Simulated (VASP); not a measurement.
**InRh under changes of volume**

One of the cells (16.527 Å³/atom); the others are scaled copies at fixed shape and fractional positions:

```
In Rh
1.0
     3.20928    0.00000    0.00000
     0.00000    3.20928    0.00000
     0.00000    0.00000    3.20928
In Rh
1 1
Direct
  0.50000 0.50000 0.50000
  0.00000 0.00000 0.00000
```

| Item | Value |
| --- | --- |
| Program | VASP 6.6.1 |
| Functional | r2SCAN |
| Potentials or basis | VASP PAW PBE potentials, release 64 (In_d, Rh_pv) |
| Cutoff | 520 eV |
| k mesh | 8 × 8 × 8 |
| Occupations | fermi-dirac, width 0.05 eV |
| Spin | no spin polarisation |

```csv
volume (Å³/atom),energy over the lowest point (meV/atom),pressure (GPa)
15.866,15.60,7.7
16.196,3.82,3.6
16.527,0.00,0.0
16.858,?,?
17.188,12.78,-6.1
```

Task: What does the run at 16.858 Å³/atom give?

Result: Energy over the lowest point 3.26 meV/atom; pressure -3.2 GPa.

Worked out: A Birch-Murnaghan fit of order 2 (a polynomial in V^(-2/3)) to the other rows has its minimum at 16.54 Å³/atom with B0 = V·E''(V) = 171 GPa. It gives 3.18 meV/atom at 16.858 Å³/atom, against the run's 3.26, and -dE/dV = -3.2 GPa, against -3.2.

Energies are extrapolated to zero smearing.

Caveats: the PAW data sets were made with another functional, which shifts forces and pressure a little.

Timing: 5 timed runs behind this (r2SCAN equation of state; inputs of 2 atoms) needed 24 to 29 s of wall time each (median 25 s), on one MPI rank of Intel Xeon 6975P-C (Granite Rapids). Launch command: `mpirun -np 1 vasp_std > vasp.out`. The hosts were shared with other jobs, which can slow a run.
